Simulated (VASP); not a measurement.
Here is a VASP 6.6.1 calculation.

The input POSCAR:

```
CdPt
1.0
    2.9854558338      0.0000000000      0.0000000000
    0.0000000000      2.9854558338      0.0000000000
    0.0000000000      0.0000000000      3.8460527700
Cd Pt
1 1
Direct
    0.0000000000      0.0000000000      0.0000000000
    0.5000000000      0.5000000000      0.5000000000
```

The input INCAR.step1:

```
PREC = Accurate
ENCUT = 520
ISMEAR = -1
SIGMA = 0.05
LREAL = F
LASPH = T
NELM = 80
NBANDS = 18
GGA = PE
ALGO = Normal
EDIFF = 1E-4
LWAVE = T
LCHARG = F
```

The input INCAR.step2:

```
PREC = Accurate
ENCUT = 520
EDIFF = 1E-6
ISMEAR = -1
SIGMA = 0.05
LREAL = F
LASPH = T
NELM = 80
ALGO = Normal
ISIF = 2
LWAVE = F
LCHARG = F
METAGGA = R2SCAN
LMIXTAU = T
NBANDS = 18
ISTART = 1
```

Contents of KPOINTS:

```
regular mesh
0
Gamma
  12 12 9
```

Potentials or basis: VASP PAW PBE potentials, release 64 (Cd, Pt).

Command:

```sh
$ cat potpaw_PBE.64/Cd/POTCAR potpaw_PBE.64/Pt/POTCAR > POTCAR
$ cp INCAR.step1 INCAR
$ mpirun -np 1 vasp_std > vasp.out
$ cp INCAR.step2 INCAR
$ mpirun -np 1 vasp_std > vasp.out
```

Problem. Predict the pressure.

Solution. 0.1 GPa.

Problem. What does it give for the band gap on the k mesh?

Solution. Zero (bands 11 and 12 overlap by 5.72 eV).

Stress tensor (GPa, compression positive):
```
-0.07  0.00  0.00
 0.00 -0.07  0.00
 0.00  0.00  0.30
```

Caveat: the PAW data sets were made with another functional, which shifts forces and pressure a little; spin-orbit coupling is left out, which moves the levels of the heavy elements.

A run of the r2SCAN single point behind this (2 atoms in its input) took 80 s (wall time) on one MPI rank of Intel Xeon 6975P-C (Granite Rapids). The host was shared, so the time is rough.
